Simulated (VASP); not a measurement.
# CmAs: a set of VASP runs

Aim: see what CmAs gives as the level of theory, the job and the settings change. The steps: reference run, self-consistent run (LDA, through ASE), changed input and full relaxation (PBE + rVV10 + U, through ASE). Left out of this account: 3 further runs (bands with LAK and optics: it ended without a result to show; vcrelax: its energy ran away). The start is a cell from a database of measured crystal structures.

Main program and level: VASP 6.6.1; PBE, spin-polarised from a ferromagnetic start (one magnetic atom a cell); plane waves and PAW (Cm, As), in the first sound run; inputs show where later runs differ.

## (1) The structure

Symmetry: Fm-3m, No. 225, cubic system. Conventional cell: a = 5.901 Å, b = 5.901 Å, c = 5.901 Å, α = 90.00°, β = 90.00°, γ = 90.00°. Nearest to Cm lie 6 As at 2.95 Å. As has 6 Cm at 2.95 Å nearest. Farther neighbours are not listed.

## (2) Reference run

A single point gives energy, forces and stress at these settings. PBE, the usual starting point, adds the gradient of the density.

INCAR reads:

```
SYSTEM = CmAs
PREC = Accurate
ENCUT = 400
EDIFF = 1E-06
NELM = 100
ISMEAR = -1
SIGMA = 0.05
LREAL = .FALSE.
ALGO = Normal
GGA = PE
ISPIN = 2
MAGMOM = 7 0
LMAXMIX = 6
LORBIT = 11
LWAVE = .FALSE.
LCHARG = .FALSE.
ISIF = 2
```

POSCAR reads:

```
CmAs
1.0
    0.0000000000      2.9505000000      2.9505000000
    2.9505000000      0.0000000000      2.9505000000
    2.9505000000      2.9505000000      0.0000000000
Cm As
1 1
Direct
    0.5000000000      0.5000000000      0.5000000000
    0.0000000000      0.0000000000      0.0000000000
```

KPOINTS reads:

```
Automatic mesh
0
Gamma
8 8 8
0 0 0
```

PAW data sets: Cm and As (PBE family, release 64).

Run with:

```bash
mpirun -np 1 vasp_std
```

The log of the run:

```text
[banner, memory and clock lines left out]
running    1 mpi-ranks, on    1 nodes
 distrk:  each k-point on    1 cores,    1 groups
 distr:  one band on    1 cores,    1 groups

 POSCAR found type information on POSCAR CmAs
 POSCAR found :  2 types and       2 ions
 LDA part: xc-table for (Slater+PW92), standard interpolation
 POSCAR, INCAR and KPOINTS ok, starting setup
 FFT: planning ... GRIDC
 FFT: planning ... GRID_SOFT
 FFT: planning ... GRID
 WAVECAR not read
 entering main loop
       N       E                     dE             d eps       ncg     rms          rms(c)
DAV:   1     0.136408886937E+03    0.13641E+03   -0.94357E+03  2212   0.126E+03
DAV:   2    -0.680500972162E+01   -0.14321E+03   -0.13652E+03  2593   0.250E+02
DAV:   3    -0.272530458790E+02   -0.20448E+02   -0.20083E+02  2510   0.952E+01
DAV:   4    -0.288913194809E+02   -0.16383E+01   -0.16289E+01  3766   0.210E+01
DAV:   5    -0.289139059318E+02   -0.22586E-01   -0.22578E-01  2698   0.237E+00    0.267E+01
DAV:   6    -0.851189838192E+02   -0.56205E+02   -0.82735E+02  3695   0.153E+02    0.116E+02
DAV:   7    -0.298426813574E+02    0.55276E+02   -0.70676E+01  3102   0.508E+01    0.536E+01
DAV:   8    -0.249104168790E+02    0.49323E+01   -0.43745E+01  2944   0.423E+01    0.181E+01
DAV:   9    -0.253118736095E+02   -0.40146E+00   -0.24342E+00  3186   0.114E+01    0.138E+01
DAV:  10    -0.250355832969E+02    0.27629E+00   -0.72786E-01  3137   0.838E+00    0.101E+01
DAV:  11    -0.249660530172E+02    0.69530E-01   -0.42758E-01  3359   0.790E+00    0.725E+00
DAV:  12    -0.250433975686E+02   -0.77345E-01   -0.20201E-01  3179   0.549E+00    0.474E+00
DAV:  13    -0.251317771645E+02   -0.88380E-01   -0.10902E-01  3081   0.338E+00    0.226E+00
DAV:  14    -0.251378708139E+02   -0.60936E-02   -0.17396E-02  3323   0.828E-01    0.228E+00
DAV:  15    -0.250742252816E+02    0.63646E-01   -0.94082E-02  2664   0.438E+00    0.143E+00
DAV:  16    -0.250697615205E+02    0.44638E-02   -0.16276E-02  3692   0.109E+00    0.157E+00
DAV:  17    -0.250687384880E+02    0.10230E-02   -0.83408E-04  2852   0.204E-01    0.120E+00
DAV:  18    -0.250663719801E+02    0.23665E-02   -0.93461E-03  2656   0.135E+00    0.666E-01
DAV:  19    -0.250668800683E+02   -0.50809E-03   -0.18246E-03  3732   0.342E-01    0.266E-01
DAV:  20    -0.250669073452E+02   -0.27277E-04   -0.11688E-04  3313   0.923E-02    0.141E-01
DAV:  21    -0.250668994206E+02    0.79246E-05   -0.89892E-05  3048   0.123E-01    0.313E-02
DAV:  22    -0.250668998162E+02   -0.39558E-06   -0.73496E-06  2830   0.221E-02
   1 F= -.25066900E+02 E0= -.25065498E+02  d E =-.280324E-02  mag=     6.9703
```

Elapsed: 85 s, on 1 MPI rank of AMD EPYC 7R43, shared host; peak memory 0.17 GiB.

Lines that name or quote the potential files are left out of all logs, and their timing lines are given in words.

Parts of OUTCAR (step 2):

```text
ion  position               nearest neighbor table
   1  0.500  0.500  0.500-   2 2.95   2 2.95   2 2.95   2 2.95   2 2.95   2 2.95
   2  0.000  0.000  0.000-   1 2.95   1 2.95   1 2.95   1 2.95   1 2.95   1 2.95

  LATTYP: Found a face centered cubic cell.
 ALAT       =     5.9010000000

 Subroutine GETGRP returns: Found 48 space group operations
 (whereof 48 operations were pure point group operations)

The static configuration has the point symmetry O_h .

 Found     29 irreducible k-points:

   k-points           NKPTS =     29   k-points in BZ     NKDIM =     29   number of bands    NBANDS=     19

   dimension x,y,z NGX =    28 NGY =   28 NGZ =   28
   dimension x,y,z NGXF=    56 NGYF=   56 NGZF=   56

   ENCUT  =  400.0 eV  29.40 Ry    5.42 a.u.   6.80  6.80  6.80*2*pi/ulx,y,z

   NELECT =      23.0000    total number of electrons

 k-points in reciprocal lattice and weights: Automatic mesh
   0.00000000  0.00000000  0.00000000       0.002
   0.12500000  0.00000000  0.00000000       0.016
   0.25000000  0.00000000  0.00000000       0.016
   0.37500000  0.00000000  0.00000000       0.016
   0.50000000  0.00000000  0.00000000       0.008
   0.12500000  0.12500000  0.00000000       0.012
   0.25000000  0.12500000  0.00000000       0.047
   0.37500000  0.12500000  0.00000000       0.047
   0.50000000  0.12500000  0.00000000       0.047
[...]
-0.37500000  0.50000000  0.12500000       0.023
  -0.25000000  0.50000000  0.25000000       0.012

 average (electrostatic) potential at core
       1 -87.0003       2 -46.1832

 E-fermi :   7.5170

 spin component 1
 k-point     1 :       0.0000    0.0000    0.0000
  band No.  band energies     occupation
    ...
      8       4.4289      1.00000
      9       4.7651      1.00000
     10       5.0026      1.00000
     11       5.0026      1.00000
     12       5.0026      1.00000
     13       8.4792      0.00000
     14       8.4792      0.00000
     15       8.4792      0.00000
     16       8.6375      0.00000
     17       8.6375      0.00000
    ...

 k-point     2 :       0.1250    0.0000    0.0000
  band No.  band energies     occupation
    ...
     11       4.9701      1.00000
     12       5.0038      1.00000
     13       6.9658      0.99998
     14       7.4519      0.78623
     15       7.4519      0.78623
     16       8.8837      0.00000
     17       8.8837      0.00000
     18       9.0007      0.00000
     19      10.8742      0.00000

 k-point     3 :       0.2500    0.0000    0.0000
  band No.  band energies     occupation
    ...
     11       4.9034      1.00000
     12       5.0067      1.00000
     13       5.6266      1.00000
     14       6.3427      1.00000
     15       6.3427      1.00000
     16       9.3823      0.00000
     17       9.6515      0.00000
     18       9.6515      0.00000
     19      12.8530      0.00000

 k-point     4 :       0.3750    0.0000    0.0000
  band No.  band energies     occupation
    ...
     11       4.8518      1.00000
     12       5.0096      1.00000
     13       5.1000      1.00000
     14       5.5415      1.00000
     15       5.5415      1.00000
     16      10.1677      0.00000
     17      10.6853      0.00000
     18      10.6853      0.00000
     19      13.1669      0.00000

 k-point     5 :       0.5000    0.0000    0.0000
  band No.  band energies     occupation
    ...
     11       4.9325      1.00000
     12       5.0108      1.00000
     13       5.0110      1.00000
     14       5.0952      1.00000
     15       5.0952      1.00000
     16      11.3042      0.00000
     17      11.3042      0.00000
     18      11.3758      0.00000
     19      11.5849      0.00000

 k-point     6 :       0.1250    0.1250    0.0000
  band No.  band energies     occupation
    ...
      9       4.7826      1.00000
     10       4.9727      1.00000
     11       4.9727      1.00000
     12       4.9753      1.00000
     13       6.4979      1.00000
     14       7.6854      0.03331
     15       7.6854      0.03331
     16       8.1005      0.00001
     17       9.6746      0.00000
     18       9.9365      0.00000
    ...

  Total        0.1556477      0.1556477      0.1556477     -0.0000000      0.0000000      0.0000000
  in kB        4.8544110      4.8544110      4.8544110     -0.0000000      0.0000000      0.0000000
  external PRESSURE =       4.8544110 kB  Pullay stress =       0.0000000 kB

  energy-cutoff  :      400.00
  volume of cell :       51.37
      direct lattice vectors                 reciprocal lattice vectors
     0.000000000  2.950500000  2.950500000    -0.169462803  0.169462803  0.169462803
     2.950500000  0.000000000  2.950500000     0.169462803 -0.169462803  0.169462803
     2.950500000  2.950500000  0.000000000     0.169462803  0.169462803 -0.169462803

 POSITION                                       TOTAL-FORCE (eV/Angst)
 -----------------------------------------------------------------------------------
      2.95050      2.95050      2.95050        -0.000000      0.000000      0.000000
      0.00000      0.00000      0.00000         0.000000     -0.000000     -0.000000
 -----------------------------------------------------------------------------------
    total drift:                                0.000000      0.000000      0.000000

  FREE ENERGIE OF THE ION-ELECTRON SYSTEM (eV)
  ---------------------------------------------------
  free  energy   TOTEN  =       -25.0668998162 eV

  energy  without entropy=      -25.0640965755  energy(sigma->0) =      -25.06549820

 total charge
# of ion       s       p       d       f       tot
--------------------------------------------------
    1        2.153   6.273   0.739   6.983  16.148
    2        1.209   1.638   0.019   0.000   2.866
--------------------------------------------------
tot          3.362   7.911   0.758   6.983  19.014

 magnetization (x)
# of ion       s       p       d       f       tot
--------------------------------------------------
    1        0.019  -0.104   0.167   6.657   6.740
    2       -0.011  -0.090   0.009   0.000  -0.091
--------------------------------------------------
tot          0.009  -0.194   0.176   6.657   6.648

[... 6 further parts left out ...]
```

The cell holds one magnetic atom, so no antiferromagnetic order fits into it. The k-mesh is coarse for a metal. Without U or exact exchange the f electrons of Cm come out too delocalised, which can shrink the cell and pin f bands at the Fermi level. LASPH is off, so gradient terms of the non-spherical density inside the spheres are left out; for open d or f shells this can shift gaps and moments.

Numbers from this step:

| Item | Value |
| --- | --- |
| SCF cycles | 22 |
| electrons | 23 |
| bands | 19 |
| irreducible k-points | 29 |
| symmetry operations | 48 |
| free energy (TOTEN) | -25.07 eV |
| energy at zero smearing | -25.07 eV |
| Fermi energy | 7.517 eV |
| pressure | 0.4854 GPa |
| moment of the cell, from the last line of the log | 6.970 μB |
| metallic | yes |

Spin moment in the PAW sphere by atom:

```
atom  spin moment in the PAW sphere (μB)
 Cm1                                6.74
 As2                               -0.09
```

The pressure is 0.49 GPa and the largest force 0.000 eV/Å.

## (3) Self-consistent run (LDA, through ASE), changed input

This step: LDA, spin-polarised from a ferromagnetic start (one magnetic atom a cell); plane waves and PAW (Cm, As) (VASP 6.6.1).

A single point gives energy, forces and stress at these settings. LDA, the lowest rung, knows the local density alone. Some settings are moved from the usual, to see what they do.

run.py reads:

```python
import numpy as np
from ase.calculators.vasp import Vasp
from ase import Atoms
from ase.dft.bandgap import bandgap

atoms = Atoms(['Cm', 'As'],
              cell=[[0.0, 2.9505, 2.9505], [2.9505, 0.0, 2.9505], [2.9505, 2.9505, 0.0]],
              scaled_positions=[[0.5, 0.5, 0.5], [0.0, 0.0, 0.0]],
              pbc=True)

calc = Vasp(
    xc='lda',
    pp='LDA',
    prec='Accurate',
    encut=350,
    ediff=1e-06,
    nelm=100,
    ismear=0,
    sigma=0.1,
    lreal=False,
    algo='Normal',
    ispin=2,
    lmaxmix=6,
    lorbit=11,
    lwave=False,
    lcharg=False,
    isif=2,
    pp_version='64',
    setups={'Cm': '', 'As': ''},
    kpts=(7, 7, 7),
    gamma=True,
    txt='vasp.out',
    magmom=[7.0, 0.0],
)
atoms.calc = calc

print("energy (eV):", round(atoms.get_potential_energy(), 6))
print("Fermi level (eV):", round(calc.get_fermi_level(), 4))
print("forces (eV/A):")
print(np.round(atoms.get_forces(), 4))
print("stress (GPa, Voigt, tension positive):", np.round(atoms.get_stress() * 160.21766, 3))
print("magnetic moment (muB):", round(atoms.get_magnetic_moment(), 3))
gap, p1, p2 = bandgap(calc, direct=False)
print("gap on the mesh (eV):", round(gap, 4))
```

The projector-augmented-wave data sets are Cm and As (LDA family, release 64).

Run with:

```bash
export ASE_VASP_COMMAND="mpirun -np 1 vasp_std"
python run.py
```

The log of the run:

```text
energy (eV): -25.97084
Fermi level (eV): 7.3234
forces (eV/A):
[[-0.  0.  0.]
 [ 0. -0. -0.]]
stress (GPa, Voigt, tension positive): [ 5.541  5.541  5.541 -0.    -0.     0.   ]
magnetic moment (muB): 6.948
gap on the mesh (eV): 0.0
```

Run time: 87 s. Hardware: 1 MPI rank; peak memory 0.14 GiB.

The INCAR that ASE wrote:

```
ENCUT = 350.000000
SIGMA = 0.100000
EDIFF = 1.00e-06
ALGO = Normal
PREC = Accurate
ISIF = 2
ISMEAR = 0
ISPIN = 2
LMAXMIX = 6
LORBIT = 11
NELM = 100
MAGMOM = 1*7.0000 1*0.0000
LCHARG = .FALSE.
LWAVE = .FALSE.
LREAL = .FALSE.
```

ASE turned this into the KPOINTS:

```
KPOINTS created by Atomic Simulation Environment
0
Gamma
7 7 7
0 0 0
```

vasp.out:

```text
[banner, memory and clock lines left out]
running    1 mpi-ranks, on    1 nodes
 distrk:  each k-point on    1 cores,    1 groups
 distr:  one band on    1 cores,    1 groups

 POSCAR found type information on POSCAR CmAs
 POSCAR found :  2 types and       2 ions
 LDA part: xc-table for (Slater(with rela. corr.)+CA(PZ))
 , standard interpolation
 POSCAR, INCAR and KPOINTS ok, starting setup
 FFT: planning ... GRIDC
 FFT: planning ... GRID_SOFT
 FFT: planning ... GRID
 WAVECAR not read
 entering main loop
       N       E                     dE             d eps       ncg     rms          rms(c)
DAV:   1     0.127146783954E+03    0.12715E+03   -0.87871E+03  1536   0.115E+03
DAV:   2    -0.115413359876E+02   -0.13869E+03   -0.13271E+03  1781   0.239E+02
DAV:   3    -0.298874807396E+02   -0.18346E+02   -0.18040E+02  1717   0.898E+01
DAV:   4    -0.313451209654E+02   -0.14576E+01   -0.14482E+01  2755   0.195E+01
DAV:   5    -0.313558128470E+02   -0.10692E-01   -0.10690E-01  1764   0.163E+00    0.283E+01
DAV:   6    -0.100357423262E+03   -0.69002E+02   -0.10801E+03  2657   0.167E+02    0.127E+02
DAV:   7    -0.354564213179E+02    0.64901E+02   -0.59004E+01  2175   0.515E+01    0.591E+01
DAV:   8    -0.238484758263E+02    0.11608E+02   -0.14630E+02  2120   0.698E+01    0.217E+01
DAV:   9    -0.249838059515E+02   -0.11353E+01   -0.35559E+00  2033   0.126E+01    0.189E+01
DAV:  10    -0.260392952707E+02   -0.10555E+01   -0.93277E-01  2351   0.118E+01    0.118E+01
DAV:  11    -0.266764769394E+02   -0.63718E+00   -0.11707E+00  2313   0.121E+01    0.700E+00
DAV:  12    -0.265621125770E+02    0.11436E+00   -0.14210E-01  1968   0.313E+00    0.519E+00
DAV:  13    -0.264773536557E+02    0.84759E-01   -0.15385E-02  2298   0.138E+00    0.447E+00
DAV:  14    -0.260613668536E+02    0.41599E+00   -0.37581E-01  2039   0.778E+00    0.386E+00
DAV:  15    -0.260238286638E+02    0.37538E-01   -0.58295E-02  2368   0.217E+00    0.360E+00
DAV:  16    -0.260120191138E+02    0.11810E-01   -0.57567E-03  2408   0.848E-01    0.324E+00
DAV:  17    -0.260063293065E+02    0.56898E-02   -0.21864E-03  1953   0.579E-01    0.297E+00
DAV:  18    -0.260015601309E+02    0.47692E-02   -0.13764E-03  2114   0.421E-01    0.264E+00
DAV:  19    -0.259710385710E+02    0.30522E-01   -0.11758E-01  1802   0.460E+00    0.117E+00
DAV:  20    -0.259739137176E+02   -0.28751E-02   -0.88165E-03  2087   0.912E-01    0.219E-01
DAV:  21    -0.259730217846E+02    0.89193E-03   -0.13424E-03  2514   0.420E-01    0.404E-01
DAV:  22    -0.259723387417E+02    0.68304E-03   -0.71990E-04  1991   0.360E-01    0.290E-01
DAV:  23    -0.259721245622E+02    0.21418E-03   -0.30920E-04  2278   0.199E-01    0.141E-01
DAV:  24    -0.259720373737E+02    0.87189E-04   -0.10196E-04  2346   0.132E-01    0.612E-02
DAV:  25    -0.259720022671E+02    0.35107E-04   -0.84578E-05  1936   0.122E-01    0.214E-02
DAV:  26    -0.259720023958E+02   -0.12869E-06   -0.14063E-05  2157   0.255E-02    0.145E-02
DAV:  27    -0.259720006895E+02    0.17064E-05   -0.94683E-07  1141   0.144E-02    0.831E-03
DAV:  28    -0.259719996595E+02    0.10300E-05   -0.71645E-07   942   0.107E-02    0.551E-03
DAV:  29    -0.259719985354E+02    0.11241E-05   -0.29169E-06  1536   0.225E-02    0.214E-03
DAV:  30    -0.259719985289E+02    0.64897E-08   -0.81923E-07   980   0.748E-03
   1 F= -.25971999E+02 E0= -.25970840E+02  d E =-.231687E-02  mag=     6.9480
```

From OUTCAR (step 3):

```text
The static configuration has the point symmetry O_h .

 Found     20 irreducible k-points:

   k-points           NKPTS =     20   k-points in BZ     NKDIM =     20   number of bands    NBANDS=     19

   ENCUT  =  350.0 eV  25.72 Ry    5.07 a.u.   6.37  6.37  6.37*2*pi/ulx,y,z

   NELECT =      23.0000    total number of electrons

 E-fermi :   7.3234

 spin component 1
 k-point     1 :       0.0000    0.0000    0.0000
  band No.  band energies     occupation
    ...
      8       4.3637      1.00000
      9       4.7290      1.00000
     10       4.9704      1.00000
     11       4.9704      1.00000
     12       4.9704      1.00000
     13       8.3250      0.00000
     14       8.3250      0.00000
     15       8.3250      0.00000
     16       8.4565      0.00000
     17       8.4565      0.00000
    ...

 k-point     2 :       0.1429    0.0000    0.0000
  band No.  band energies     occupation
    ...
     11       4.9276      1.00000
     12       4.9721      1.00000
     13       6.5912      1.00000
     14       7.1148      0.99841
     15       7.1148      0.99841
     16       8.8117      0.00000
     17       8.8117      0.00000
     18       8.8765      0.00000
     19      10.9769      0.00000

 k-point     3 :       0.2857    0.0000    0.0000
  band No.  band energies     occupation
    ...
     11       4.8496      1.00000
     12       4.9753      1.00000
     13       5.3294      1.00000
     14       5.9320      1.00000
     15       5.9320      1.00000
     16       9.4130      0.00000
     17       9.7830      0.00000
     18       9.7830      0.00000
     19      13.4108      0.00000

 k-point     4 :       0.4286    0.0000    0.0000
  band No.  band energies     occupation
    ...
     11       4.8045      1.00000
     12       4.9781      1.00000
     13       4.9972      1.00000
     14       5.1523      1.00000
     15       5.1523      1.00000
     16      10.5272      0.00000
     17      10.9148      0.00000
     18      10.9148      0.00000
     19      12.3267      0.00000

  Total       -1.7765098     -1.7765098     -1.7765098      0.0000000      0.0000000      0.0000000
  in kB      -55.4065805    -55.4065805    -55.4065805      0.0000000      0.0000000      0.0000000
  external PRESSURE =     -55.4065805 kB  Pullay stress =       0.0000000 kB

  energy-cutoff  :      350.00
  volume of cell :       51.37
      direct lattice vectors                 reciprocal lattice vectors
     0.000000000  2.950500000  2.950500000    -0.169462803  0.169462803  0.169462803
     2.950500000  0.000000000  2.950500000     0.169462803 -0.169462803  0.169462803
     2.950500000  2.950500000  0.000000000     0.169462803  0.169462803 -0.169462803

  FREE ENERGIE OF THE ION-ELECTRON SYSTEM (eV)
  ---------------------------------------------------
  free  energy   TOTEN  =       -25.9719985289 eV

  energy  without entropy=      -25.9696816620  energy(sigma->0) =      -25.97084010

 total charge
# of ion       s       p       d       f       tot
--------------------------------------------------
    1        2.154   6.233   0.750   7.000  16.137
    2        1.218   1.631   0.019   0.000   2.869
--------------------------------------------------
tot          3.372   7.864   0.769   7.000  19.005

 magnetization (x)
# of ion       s       p       d       f       tot
--------------------------------------------------
    1        0.012  -0.150   0.147   6.621   6.630
    2       -0.008  -0.059   0.009   0.000  -0.058
--------------------------------------------------
tot          0.003  -0.209   0.156   6.621   6.572

[... 5 parts as in an earlier step ...]

[... 10 further parts left out ...]
```

At this level the cell is under a tension of 5.5 GPa, so at these settings it is away from equilibrium.

This step gave:

```yaml
scf_cycles: 30
irreducible_k_points: 20
free_energy_toten: -25.97 eV
energy_at_zero_smearing: -25.97 eV
fermi_energy: 7.323 eV
pressure: -5.541 GPa
moment_of_the_cell_from_the_last_line_of_the_log: 6.948 μB
```

Spin moment in the PAW sphere by atom:

```csv
atom,spin moment in the PAW sphere (μB)
Cm1,6.63
As2,-0.06
```

The pressure is -5.54 GPa and the largest force 0.000 eV/Å, so the cell is not at a minimum at these settings.

(Continued in part 2 of 3.)

[Lines on the potential files, build, host, timing and source positions are cut from VASP's logs without a mark.]

[Logs are printed without paths, hosts, clocks, repeated set-up lines and the standing remarks that a program may print on its own settings, such as how far it seeks lower states.]

[Hosts, paths, dates, database ids (printed as entryN), source tags and the programs' standing remarks are cut or masked in the printed files.]

[A measured line is paired with the nearest computed mode of its activity, which favours agreement.]

[In band tables of VASP the shares of atoms and orbitals are scaled to a sum of 1 inside the atoms' spheres.]
